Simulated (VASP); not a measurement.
# SbPd (P6_3/mmc) in VASP: further runs, part 2 of 2

VASP 6.6.1.

## Step 3: Single point, PBEsol

Input file INCAR:

```
SYSTEM = SbPd
PREC     = Accurate       ! precision mode
ENCUT    = 520            ! plane-wave cutoff, eV
EDIFF    = 1E-7           ! SCF threshold, eV
ISMEAR   = -1             ! smearing method
SIGMA    = 0.08           ! smearing width, eV
LREAL    = .False.        ! projectors in reciprocal space
LASPH    = .True.         ! aspherical terms in the spheres
NELM     = 100            ! most SCF steps
ALGO     = Normal         ! electronic algorithm
ISIF     = 2              ! what is computed and relaxed
LWAVE    = .False.        ! write WAVECAR
LCHARG   = .False.        ! write CHGCAR
GGA      = PS             ! functional
NBANDS   = 23             ! bands
```

Input file KPOINTS:

```
Automatic mesh
0
Gamma
  10 10 6
  0 0 0
```

Input file POSCAR:

```
SbPd
1.0
    4.0895698565      0.0000000000      0.0000000000
   -2.0447849282      3.5416713863      0.0000000000
    0.0000000000      0.0000000000      5.5702857144
Sb Pd
2 2
Direct
    0.3333333333      0.6666666667      0.2500000000
    0.6666666667      0.3333333333      0.7500000000
    0.0000000000      0.0000000000      0.0000000000
    0.0000000000      0.0000000000      0.5000000000
```

Potentials or basis: VASP PAW PBE potentials, release 64 (Sb, Pd).

Run with:

```console
cat potpaw_PBE.64/Sb/POTCAR potpaw_PBE.64/Pd/POTCAR > POTCAR
mpirun -np 1 vasp_std > vasp.out
```

OUTCAR:

```text
SYSTEM = SbPd
   PREC = Accurate
   ENCUT = 520
   EDIFF = 1E-7
   ISMEAR = -1
   LREAL = .False.
   LASPH = .True.
   NELM = 100
   ISIF = 2
   GGA = PS

 ion  position               nearest neighbor table
   1  0.333  0.667  0.250-   3 2.74   4 2.74   3 2.74   4 2.74   3 2.74   4 2.74   2 3.65   2 3.65
                             2 3.65   2 3.65   2 3.65   2 3.65
   2  0.667  0.333  0.750-   3 2.74   4 2.74   3 2.74   4 2.74   3 2.74   4 2.74   1 3.65   1 3.65
                             1 3.65   1 3.65   1 3.65   1 3.65
   3  0.000  0.000  0.000-   1 2.74   2 2.74   1 2.74   2 2.74   2 2.74   1 2.74   4 2.79   4 2.79

   4  0.000  0.000  0.500-   1 2.74   2 2.74   1 2.74   2 2.74   2 2.74   1 2.74   3 2.79   3 2.79

  LATTYP: Found a hexagonal cell.
 ALAT       =     4.0895698565
 C/A-ratio  =     1.3620712960

  Lattice vectors:

 A1 = (   4.0895698565,   0.0000000000,   0.0000000000)
 A2 = (  -2.0447849282,   3.5416713863,   0.0000000000)
 A3 = (   0.0000000000,   0.0000000000,   5.5702857144)

Analysis of symmetry for initial positions (statically):
=====================================================================
 Subroutine PRICEL returns:
 Original cell was already a primitive cell.

 Routine SETGRP: Setting up the symmetry group for a
 hexagonal supercell.

 Subroutine GETGRP returns: Found 24 space group operations
 (whereof 12 operations were pure point group operations)
 out of a pool of 24 trial point group operations.

The static configuration has the point symmetry D_3d.
 The point group associated with its full space group is D_6h.

Analysis of symmetry for dynamics (positions and initial velocities):
=====================================================================
 Subroutine PRICEL returns:
 Original cell was already a primitive cell.

 Routine SETGRP: Setting up the symmetry group for a
 hexagonal supercell.

 Subroutine GETGRP returns: Found 24 space group operations
 (whereof 12 operations were pure point group operations)
 out of a pool of 24 trial point group operations.

[... 124 lines left out ...]
     AMIX     =   0.40;   BMIX     =  1.00
     AMIX_MAG =   1.60;   BMIX_MAG =  1.00
  volume/ion in A,a.u.               =      20.17       136.11
  Fermi-wavevector in a.u.,A,eV,Ry     =   1.177229  2.224639 18.855867  1.385867
  Thomas-Fermi vector in A             =   2.313579
   LORBIT       =      0    0 simple, 1 ext, 2 COOP (PROOUT), +10 PAW based schemes
   GGA     = PS    functional components
   LHFCALC =     F    Hartree Fock is set to
   AEXX    =    0.0000 exact exchange contribution
   IVDW    =     0    specifies the selected vdW correction
   LEPSILON=     F    determine dielectric tensor
   LRPA    =     F    only Hartree local field effects (RPA)
 non-spin polarized calculation
  energy-cutoff  :      520.00
  volume of cell :       80.68
 maximum number of plane-waves:      2190
   NGX = 15   NGY = 15   NGZ = 21

 number of electron      29.9999999 magnetization

 Free energy of the ion-electron system (eV)
  ---------------------------------------------------
  ext. energy  EPLUGINS =         0.00000000
  ---------------------------------------------------
  free energy    TOTEN  =       -22.92059425 eV

  energy without entropy =      -22.88334080  energy(sigma->0) =      -22.90196752

 E-fermi :   9.4197     XC(G=0): -11.4720

 val. band max:        9.3957945347   @ k =   0.2000   0.0000   0.1667
 cond. band min:       9.4830808825   @ k =   0.3000   0.0000   0.3333
 fundamental gap:      0.0872863478
 Fermi energy:         9.4197245915

 k-point     1 :       0.0000    0.0000    0.0000
  band No.  band energies     occupation
      1      -2.7153      2.00000
      2       0.6858      2.00000
      3       3.2716      2.00000
      4       4.1599      2.00000
      5       4.1599      2.00000
      6       4.6167      2.00000
[... 613 lines left out ...]
     22      17.6953      0.00000
     23      18.8420      0.00000

 [... further k-points ...]

------------------------ aborting loop because EDIFF is reached ----------------------------------------

  FORCE on cell =-STRESS in cart. coord.  units (eV):
  Direction    XX          YY          ZZ          XY          YZ          ZX
  --------------------------------------------------------------------------------------
  -------------------------------------------------------------------------------------
  Total       -0.0775762     -0.0775762     -0.0858578     -0.0000000      0.0000000      0.0000000
  in kB       -1.5405498     -1.5405498     -1.7050103     -0.0000000      0.0000000      0.0000000
  external PRESSURE =      -1.5953700 kB  Pullay stress =       0.0000000 kB

 VOLUME and BASIS-vectors are now :
 -----------------------------------------------------------------------------
  energy-cutoff  :      520.00
  volume of cell :       80.68
      direct lattice vectors                 reciprocal lattice vectors
     4.089569856  0.000000000  0.000000000     0.244524494  0.141176282  0.000000000
    -2.044784928  3.541671386  0.000000000     0.000000000  0.282352565  0.000000000
     0.000000000  0.000000000  5.570285714     0.000000000  0.000000000  0.179524005

 POSITION                                       TOTAL-FORCE (eV/Angst)
 -----------------------------------------------------------------------------------
     -0.00000      2.36111      1.39257        -0.000000     -0.000000      0.000000
      2.04478      1.18056      4.17771         0.000000      0.000000      0.000000
      0.00000      0.00000      0.00000         0.000000      0.000000      0.000000
      0.00000      0.00000      2.78514         0.000000      0.000000      0.000000
 -----------------------------------------------------------------------------------
    total drift:                               -0.000000      0.000000      0.000000

  FREE ENERGIE OF THE ION-ELECTRON SYSTEM (eV)
  ---------------------------------------------------
  free  energy   TOTEN  =       -22.9205942456 eV

  energy  without entropy=      -22.8833408021  energy(sigma->0) =      -22.90196752
```

OSZICAR:

```text
N       E                     dE             d eps       ncg     rms          rms(c)
DAV:   1     0.166761893473E+03    0.16676E+03   -0.12527E+04  2576   0.114E+03
DAV:   2    -0.172455693860E+02   -0.18401E+03   -0.17418E+03  2968   0.243E+02
DAV:   3    -0.233311257569E+02   -0.60856E+01   -0.59953E+01  3060   0.474E+01
DAV:   4    -0.233972308040E+02   -0.66105E-01   -0.66077E-01  2884   0.524E+00
DAV:   5    -0.233986863524E+02   -0.14555E-02   -0.14555E-02  3150   0.824E-01    0.103E+01
DAV:   6    -0.230599644500E+02    0.33872E+00   -0.15993E+00  2800   0.113E+01    0.499E+00
DAV:   7    -0.229565157602E+02    0.10345E+00   -0.31607E-01  2730   0.545E+00    0.319E+00
DAV:   8    -0.229214045362E+02    0.35111E-01   -0.10782E-01  2835   0.254E+00    0.295E-01
DAV:   9    -0.229208639508E+02    0.54059E-03   -0.23860E-03  2870   0.315E-01    0.224E-01
DAV:  10    -0.229206028592E+02    0.26109E-03   -0.99650E-04  2688   0.190E-01    0.282E-02
DAV:  11    -0.229205934773E+02    0.93820E-05   -0.60784E-05  3171   0.663E-02    0.148E-02
DAV:  12    -0.229205953181E+02   -0.18408E-05   -0.44348E-06  2786   0.131E-02    0.106E-02
DAV:  13    -0.229205943690E+02    0.94908E-06   -0.46496E-07  3045   0.426E-03    0.287E-03
DAV:  14    -0.229205942242E+02    0.14487E-06   -0.12318E-07  1785   0.312E-03    0.489E-04
DAV:  15    -0.229205942456E+02   -0.21401E-07   -0.16164E-08  1428   0.781E-04
   1 F= -.22920594E+02 E0= -.22901968E+02  d E =-.372534E-01
```

Run time: 77 s. Hardware: 1 thread of Intel Xeon Platinum 8259CL at 2.50GHz (Skylake/Cascade Lake), shared host; peak memory 0.25 GiB.

Results:

```yaml
Free_energy: -22.9206 eV
Pressure: -0.2 GPa
Band_gap_on_the_k_mesh: zero (bands 15 and 16 overlap by 3.93 eV)
```

Levels at points of the mesh, in eV from the Fermi level:
```csv
k point,band 11,band 12,band 13,band 14,band 15,band 16,band 17,band 18,band 19,band 20
"(0.00, 0.00, 0.00)",-2.32,-2.32,-0.04,0.56,0.56,2.69,3.05,3.16,3.16,5.49
"(0.50, 0.00, 0.00)",-2.88,-2.47,-2.34,-2.30,-2.28,-0.71,1.61,4.03,4.37,4.88
"(0.00, 0.00, 0.50)",-3.30,-3.30,-0.50,-0.50,2.31,2.31,2.31,2.31,5.35,5.35
"(0.50, 0.00, 0.50)",-3.01,-3.01,-2.70,-2.70,0.46,0.46,1.86,1.86,4.54,4.54
```

Caveat: the PAW data sets were made with another functional, which shifts forces and pressure a little; spin-orbit coupling is left out, which moves the levels of the heavy elements.

## Step 4: Single point, PBEsol

Input file INCAR:

```
SYSTEM = SbPd
PREC = Accurate ; ENCUT = 520
EDIFF = 1E-6 ; ISMEAR = 1
SIGMA = 0.15 ; LREAL = .FALSE.
LASPH = .TRUE. ; NELM = 80
ALGO = Normal ; ISIF = 2
LWAVE = .FALSE. ; LCHARG = .FALSE.
GGA = PS ; NBANDS = 23
```

Input file KPOINTS:

```
regular mesh
0
G
  10 10 6
  0 0 0
```

Input file POSCAR:

```
SbPd
1.0
    4.0870281346      0.0000000000      0.0000000000
   -2.0435140673      3.5394701905      0.0000000000
    0.0000000000      0.0000000000      5.5744971745
Sb Pd
2 2
Direct
    0.3333333333      0.6666666667      0.2500000000
    0.6666666667      0.3333333333      0.7500000000
    0.0000000000      0.0000000000      0.0000000000
    0.0000000000      0.0000000000      0.5000000000
```

Run with:

```console
cat potpaw_PBE.64/Sb/POTCAR potpaw_PBE.64/Pd/POTCAR > POTCAR
mpirun -np 1 vasp_std > vasp.out
```

Wall time 70 s (1 thread of Intel Xeon Platinum 8259CL at 2.50GHz (Skylake/Cascade Lake), shared host); peak memory 0.24 GiB.

Results (log left out):

```yaml
Free_energy: -22.9029 eV
Pressure: -0.1 GPa
Band_gap_on_the_k_mesh: zero (bands 15 and 16 overlap by 3.94 eV)
```

Levels at points of the mesh, in eV from the Fermi level:
```tsv
k point	band 13	band 14	band 15	band 16	band 17	band 18
(0.00, 0.00, 0.00)	-0.05	0.57	0.57	2.69	3.06	3.17
(0.50, 0.00, 0.00)	-2.33	-2.30	-2.28	-0.70	1.60	4.03
(0.00, 0.00, 0.50)	-0.50	-0.50	2.31	2.31	2.31	2.31
(0.50, 0.00, 0.50)	-2.70	-2.70	0.46	0.46	1.86	1.86
```

Caveat: the PAW data sets were made with another functional, which shifts forces and pressure a little; spin-orbit coupling is left out, which moves the levels of the heavy elements.

The gap in the log of VASP goes by the Fermi energy; the results here count the filled bands.